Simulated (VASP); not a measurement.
# SrCa3 (Pm-3m) in VASP: further runs

Runs on SrCa3. Level: r2SCAN. Tasks: single point.

All numbers are computed with VASP 6.6.1; they aren't measurements. Logs are shortened: lines on timing, memory, paths and dates and some standing lists are left out, and cuts for length are marked.

## Step 1: The cell of the first run

The structure is cubic, space group Pm-3m (No. 221). Conventional cell: a = 5.717 Å, b = 5.717 Å, c = 5.717 Å, α = 90.00°, β = 90.00°, γ = 90.00°. Sr (site symmetry m-3m) has 12 Ca at 4.04 Å within 5.3 Å. Within 5.3 Å of Ca (site symmetry 4/mmm) lie 4 Sr at 4.04 Å and 8 Ca at 4.04 Å.

## Step 2: Single point, r2SCAN

Contents of POSCAR:

```
SrCa3
1.0
    5.7167660000      0.0000000000      0.0000000000
    0.0000000000      5.7167660000      0.0000000000
    0.0000000000      0.0000000000      5.7167660000
Sr Ca
1 3
Direct
    0.0000000000      0.0000000000      0.0000000000
    0.0000000000      0.5000000000      0.5000000000
    0.5000000000      0.0000000000      0.5000000000
    0.5000000000      0.5000000000      0.0000000000
```

Contents of INCAR.step1:

```
ALGO = Normal ; EDIFF = 1E-4
ENCUT = 520 ; GGA = PE
ISMEAR = -1 ; LASPH = True
LCHARG = False ; LREAL = False
LWAVE = True ; NBANDS = 28
NELM = 100 ; PREC = Accurate
SIGMA = 0.1
```

Contents of INCAR.step2:

```
ALGO = Normal ; EDIFF = 1E-7
ENCUT = 520 ; ISIF = 2
ISMEAR = -1 ; ISTART = 1
LASPH = True ; LCHARG = False
LMIXTAU = True ; LREAL = False
LWAVE = False ; METAGGA = R2SCAN
NBANDS = 28 ; NELM = 100
PREC = Accurate ; SIGMA = 0.1
```

Contents of KPOINTS:

```
k-points
0
Gamma
  4 4 4
```

Potentials or basis: VASP PAW PBE potentials, release 64 (Sr_sv, Ca_sv).

On the command line:

```bash
cat potpaw_PBE.64/Sr_sv/POTCAR potpaw_PBE.64/Ca_sv/POTCAR > POTCAR
cp INCAR.step1 INCAR
mpirun -np 1 vasp_std > vasp.out
cp INCAR.step2 INCAR
mpirun -np 1 vasp_std > vasp.out
```

OUTCAR:

```text
EDIFF = 1E-7
   ENCUT = 520
   ISIF = 2
   ISMEAR = -1
   ISTART = 1
   LASPH = True
   LREAL = False
   METAGGA = R2SCAN
   NELM = 100
   PREC = Accurate

 ion  position               nearest neighbor table
   1  0.000  0.000  0.000-   2 4.04   3 4.04   4 4.04   2 4.04   3 4.04   2 4.04   4 4.04   2 4.04
                             3 4.04   4 4.04   3 4.04   4 4.04
   2  0.000  0.500  0.500-   1 4.04   1 4.04   1 4.04   1 4.04
   3  0.500  0.000  0.500-   1 4.04   1 4.04   1 4.04   1 4.04
   4  0.500  0.500  0.000-   1 4.04   1 4.04   1 4.04   1 4.04

  LATTYP: Found a simple cubic cell.
 ALAT       =     5.7167660000

  Lattice vectors:

 A1 = (   5.7167660000,   0.0000000000,   0.0000000000)
 A2 = (   0.0000000000,   5.7167660000,   0.0000000000)
 A3 = (   0.0000000000,   0.0000000000,   5.7167660000)

Analysis of symmetry for initial positions (statically):
=====================================================================
 Subroutine PRICEL returns:
 Original cell was already a primitive cell.

 Routine SETGRP: Setting up the symmetry group for a
 simple cubic supercell.

 Subroutine GETGRP returns: Found 48 space group operations
 (whereof 48 operations were pure point group operations)
 out of a pool of 48 trial point group operations.

The static configuration has the point symmetry O_h .

Analysis of symmetry for dynamics (positions and initial velocities):
=====================================================================
 Subroutine PRICEL returns:
 Original cell was already a primitive cell.

 Routine SETGRP: Setting up the symmetry group for a
 simple cubic supercell.

 Subroutine GETGRP returns: Found 48 space group operations
 (whereof 48 operations were pure point group operations)
 out of a pool of 48 trial point group operations.

The dynamic configuration has the point symmetry O_h .

 Subroutine INISYM returns: Found 48 space group operations
 (whereof 48 operations are pure point group operations),
 and found     1 'primitive' translations

----------------------------------------------------------------------------------------

                                     Primitive cell

  volume of cell :     186.8320
[... 72 lines left out ...]
   ISPIN  =      1    spin polarized calculation?
   LNONCOLLINEAR =      F non collinear calculations
   LSORBIT =      F    spin-orbit coupling
   LASPH  =      T    aspherical Exc in radial PAW
   ENCUT  =  520.0 eV  38.22 Ry    6.18 a.u.  10.63 10.63 10.63*2*pi/ulx,y,z
   NELM   =    100;   NELMIN=  2; NELMDL=  0     # of ELM steps
   EDIFF  = 0.1E-06   stopping-criterion for ELM
   LREAL  =      F    real-space projection
   EDIFFG = 0.1E-05   stopping-criterion for IOM
   NSW    =      0    number of steps for IOM
   IBRION =     -1    ionic relax: 0-MD 1-quasi-New 2-CG
   NFREE  =      0    steps in history (QN), initial steepest desc. (CG)
   ISIF   =      2    stress and relaxation
   ISYM   =      2    0-nonsym 1-usesym 2-fastsym
   POTIM  = 0.5000    time-step for ionic-motion
   TEBEG  =    0.0;   TEEND  =   0.0 temperature during run
   PSTRESS=    0.0 pullay stress
   NELECT =      40.0000    total number of electrons
   NUPDOWN=      -1.0000    fix difference up-down
   EMIN   =  10.00;   EMAX   =-10.00  energy-range for DOS
   EFERMI =   0.00;   METHOD = LEGACY
   ISMEAR =    -1;   SIGMA  =   0.10  broadening in eV -4-tet -1-fermi 0-gaus
   EFERMI_NEDOS =   21; number of points for ismear=-14 and -15
   IALGO  =     38    algorithm
   IMIX   =      4    mixing-type and parameters
     AMIX     =   0.40;   BMIX     =  1.00
     AMIX_MAG =   1.60;   BMIX_MAG =  1.00
  volume/ion in A,a.u.               =      46.71       315.20
  Fermi-wavevector in a.u.,A,eV,Ry     =   0.979365  1.850731 13.050097  0.959155
  Thomas-Fermi vector in A             =   2.110212
   LORBIT       =      0    0 simple, 1 ext, 2 COOP (PROOUT), +10 PAW based schemes
   METAGGA = R2SCAN    functional components
   LHFCALC =     F    Hartree Fock is set to
   AEXX    =    0.0000 exact exchange contribution
   IVDW    =     0    specifies the selected vdW correction
   LEPSILON=     F    determine dielectric tensor
   LRPA    =     F    only Hartree local field effects (RPA)
 non-spin polarized calculation
  energy-cutoff  :      520.00
  volume of cell :      186.83
 maximum number of plane-waves:      5056
 NGX is ok and might be reduce to    48
   NGX = 21   NGY = 21   NGZ = 21

 number of electron      39.9999994 magnetization

 Free energy of the ion-electron system (eV)
  ---------------------------------------------------
  ext. energy  EPLUGINS =         0.00000000
  ---------------------------------------------------
  free energy    TOTEN  =       -36.24145370 eV

  energy without entropy =      -36.09373661  energy(sigma->0) =      -36.16759516

 E-fermi :   1.7211     XC(G=0):  -8.0041

 val. band max:        1.7128708842   @ k =   0.2500   0.0000   0.0000
 cond. band min:       1.7954074011   @ k =   0.2500   0.2500   0.0000
 fundamental gap:      0.0825365168
 Fermi energy:         1.7211201254

 k-point     1 :       0.0000    0.0000    0.0000
  band No.  band energies     occupation
      1     -42.2282      2.00000
      2     -42.2191      2.00000
      3     -42.2191      2.00000
      4     -35.9331      2.00000
      5     -22.3522      2.00000
      6     -22.3522      2.00000
[... 299 lines left out ...]
     27       4.1503      0.00000
     28       4.2656      0.00000

------------------------ aborting loop because EDIFF is reached ----------------------------------------

  FORCE on cell =-STRESS in cart. coord.  units (eV):
  Direction    XX          YY          ZZ          XY          YZ          ZX
  --------------------------------------------------------------------------------------
  -------------------------------------------------------------------------------------
  Total       -0.0067709     -0.0067709     -0.0067709     -0.0000000     -0.0000000      0.0000000
  in kB       -0.0580640     -0.0580640     -0.0580640     -0.0000000     -0.0000000      0.0000000
  external PRESSURE =      -0.0580640 kB  Pullay stress =       0.0000000 kB

 VOLUME and BASIS-vectors are now :
 -----------------------------------------------------------------------------
  energy-cutoff  :      520.00
  volume of cell :      186.83
      direct lattice vectors                 reciprocal lattice vectors
     5.716766000  0.000000000  0.000000000     0.174924074  0.000000000  0.000000000
     0.000000000  5.716766000  0.000000000     0.000000000  0.174924074  0.000000000
     0.000000000  0.000000000  5.716766000     0.000000000  0.000000000  0.174924074

 POSITION                                       TOTAL-FORCE (eV/Angst)
 -----------------------------------------------------------------------------------
      0.00000      0.00000      0.00000         0.000000      0.000000      0.000000
      0.00000      2.85838      2.85838         0.000000      0.000000      0.000000
      2.85838      0.00000      2.85838         0.000000      0.000000      0.000000
      2.85838      2.85838      0.00000         0.000000      0.000000      0.000000
 -----------------------------------------------------------------------------------
    total drift:                                0.000000     -0.000000     -0.000000

  FREE ENERGIE OF THE ION-ELECTRON SYSTEM (eV)
  ---------------------------------------------------
  free  energy   TOTEN  =       -36.2414536999 eV

  energy  without entropy=      -36.0937366138  energy(sigma->0) =      -36.16759516
```

OUTCAR.step1:

```text
EDIFF = 1E-4
   ENCUT = 520
   GGA = PE
   ISMEAR = -1
   LASPH = True
   LREAL = False
[... 521 lines left out ...]
      0.00000      2.85838      2.85838         0.000000      0.000000      0.000000
      2.85838      0.00000      2.85838         0.000000      0.000000      0.000000
      2.85838      2.85838      0.00000         0.000000      0.000000      0.000000
 -----------------------------------------------------------------------------------
    total drift:                                0.000000     -0.000000     -0.000000

  FREE ENERGIE OF THE ION-ELECTRON SYSTEM (eV)
  ---------------------------------------------------
  free  energy   TOTEN  =        -7.4749466281 eV

  energy  without entropy=       -7.3183641533  energy(sigma->0) =       -7.39665539
```

Run time: 4 min. Hardware: 1 thread of Oxide Virtual Turin-like, shared host; peak memory 0.34 GiB.

What came out:

```
Free energy            : -36.2415 eV
Pressure               : 0.0 GPa
Band gap on the k mesh : zero (bands 20 and 21 overlap by 0.76 eV)
```

Levels at points of the mesh, in eV from the Fermi level:
```
           k point  band 18  band 19  band 20  band 21  band 22  band 23
(0.00, 0.00, 0.00)    -0.49    -0.49    -0.20     0.75     0.75     0.75
(0.50, 0.00, 0.00)    -2.69     0.15     0.39     0.65     0.65     0.92
(0.50, 0.50, 0.00)    -1.49    -1.49    -1.42     1.01     1.01     1.05
(0.50, 0.50, 0.50)    -1.03    -1.03    -0.60    -0.37    -0.13    -0.13
```

Caveat: the PAW data sets were made with another functional, which shifts forces and pressure a little.

## Step 3: Single point, r2SCAN

This run uses another cell than the first one, of 47.88 Å³/atom.

Contents of POSCAR:

```
SrCa3
1.0
    5.7640141426      0.0000000000      0.0000000000
    0.0000000000      5.7640141426      0.0000000000
    0.0000000000      0.0000000000      5.7640141426
Sr Ca
1 3
Direct
    0.0000000000      0.0000000000      0.0000000000
    0.0000000000      0.5000000000      0.5000000000
    0.5000000000      0.0000000000      0.5000000000
    0.5000000000      0.5000000000      0.0000000000
```

Contents of INCAR.step1:

```
PREC = Accurate ; ENCUT = 520
ISMEAR = -1 ; SIGMA = 0.1
LREAL = False ; LASPH = True
NELM = 60 ; NBANDS = 28
GGA = PE ; ALGO = Normal
EDIFF = 1E-4 ; LWAVE = True
LCHARG = False
```

Contents of INCAR.step2:

```
PREC = Accurate ; ENCUT = 520
EDIFF = 1E-6 ; ISMEAR = -1
SIGMA = 0.1 ; LREAL = False
LASPH = True ; NELM = 60
ALGO = Normal ; ISIF = 2
LWAVE = False ; LCHARG = True
METAGGA = R2SCAN ; LMIXTAU = True
LELF = True ; LVHAR = True
NBANDS = 28 ; ISTART = 1
```

Contents of KPOINTS:

```
regular mesh
0
Gamma
  4 4 4
```

Potentials or basis: VASP PAW PBE potentials, release 64 (Sr_sv, Ca_sv).

On the command line:

```bash
cat potpaw_PBE.64/Sr_sv/POTCAR potpaw_PBE.64/Ca_sv/POTCAR > POTCAR
cp INCAR.step1 INCAR
mpirun -np 1 vasp_std > vasp.out
cp INCAR.step2 INCAR
mpirun -np 1 vasp_std > vasp.out
```

Wall time 3.3 min (1 thread of Oxide Virtual Turin-like, shared host); peak memory 0.34 GiB.

The run converged. Its results:

```
Free energy            : -36.2369 eV
Pressure               : -0.4 GPa
Band gap on the k mesh : zero (bands 20 and 21 overlap by 0.78 eV)
```

Levels at points of the mesh, in eV from the Fermi level:
```csv
k point,band 16,band 17,band 18,band 19,band 20,band 21,band 22,band 23,band 24,band 25
"(0.00, 0.00, 0.00)",-19.08,-4.02,-0.46,-0.46,-0.18,0.76,0.76,0.76,0.91,0.91
"(0.50, 0.00, 0.00)",-19.08,-2.70,-2.67,0.16,0.40,0.64,0.64,0.90,0.90,1.53
"(0.50, 0.50, 0.00)",-19.08,-1.68,-1.49,-1.49,-1.42,1.01,1.01,1.04,1.33,1.59
"(0.50, 0.50, 0.50)",-19.08,-1.02,-1.02,-1.02,-0.60,-0.38,-0.15,-0.15,-0.15,2.40
```

Caveat: the PAW data sets were made with another functional, which shifts forces and pressure a little.

## Step 4: Single point, r2SCAN

This run uses another cell than the first one, of 49.04 Å³/atom.

Contents of POSCAR:

```
SrCa3
1.0
    5.8105001352      0.0000000000      0.0000000000
    0.0000000000      5.8105001352      0.0000000000
    0.0000000000      0.0000000000      5.8105001352
Sr Ca
1 3
Direct
    0.0000000000      0.0000000000      0.0000000000
    0.0000000000      0.5000000000      0.5000000000
    0.5000000000      0.0000000000      0.5000000000
    0.5000000000      0.5000000000      0.0000000000
```

Contents of INCAR.step1:

```
SYSTEM = SrCa3
  ALGO = Normal
  EDIFF = 1E-4
  ENCUT = 520
  GGA = PE
  ISMEAR = -1
  LASPH = .True.
  LCHARG = .False.
  LREAL = .False.
  LWAVE = .True.
  NBANDS = 28
  NELM = 80
  PREC = Accurate
  SIGMA = 0.1
```

Contents of INCAR.step2:

```
SYSTEM = SrCa3
  ALGO = Normal
  EDIFF = 1E-7
  ENCUT = 520
  ISIF = 2
  ISMEAR = -1
  ISTART = 1
  LASPH = .True.
  LCHARG = .False.
  LMIXTAU = .True.
  LREAL = .False.
  LWAVE = .False.
  METAGGA = R2SCAN
  NBANDS = 28
  NELM = 80
  PREC = Accurate
  SIGMA = 0.1
```

Contents of KPOINTS:

```
k-points
0
Gamma
  4 4 4
  0 0 0
```

On the command line:

```bash
cat potpaw_PBE.64/Sr_sv/POTCAR potpaw_PBE.64/Ca_sv/POTCAR > POTCAR
cp INCAR.step1 INCAR
mpirun -np 1 vasp_std > vasp.out
cp INCAR.step2 INCAR
mpirun -np 1 vasp_std > vasp.out
```

It took 3.4 min on 1 thread of Oxide Virtual Turin-like, shared host; peak memory 0.35 GiB.

Results (log left out):

- Free energy: -36.2219 eV
- Pressure: -0.7 GPa
- Band gap on the k mesh: zero (bands 20 and 21 overlap by 0.80 eV)

Levels at points of the mesh, in eV from the Fermi level:
| k point | band 18 | band 19 | band 20 | band 21 | band 22 | band 23 |
| --- | --- | --- | --- | --- | --- | --- |
| (0.00, 0.00, 0.00) | -0.44 | -0.44 | -0.16 | 0.77 | 0.77 | 0.77 |
| (0.50, 0.00, 0.00) | -2.65 | 0.18 | 0.41 | 0.63 | 0.63 | 0.88 |
| (0.50, 0.50, 0.00) | -1.49 | -1.49 | -1.42 | 1.00 | 1.00 | 1.03 |
| (0.50, 0.50, 0.50) | -1.01 | -1.01 | -0.60 | -0.39 | -0.17 | -0.17 |

Caveat: the PAW data sets were made with another functional, which shifts forces and pressure a little.

## Step 5: The runs side by side

```tsv
cell	gap on the mesh (eV)	pressure (GPa)
a = 5.717 Å, 4 atoms	none	0.0
a = 5.764 Å, 4 atoms	none	-0.4
a = 5.811 Å, 4 atoms	none	-0.7
```

Alike in all rows: task single point; level r2SCAN; potentials or basis VASP PAW PBE potentials, release 64 (Sr_sv, Ca_sv); no spin polarisation; k mesh 4 × 4 × 4; cutoff (eV) 520; smearing fermi-dirac 0.1 eV.

Caveats: the PAW data sets were made with another functional, which shifts forces and pressure a little.

Total energies depend on the potentials used, so only differences within one code and one set of settings carry meaning.

The gap in the log of VASP goes by the Fermi energy; the results here count the filled bands.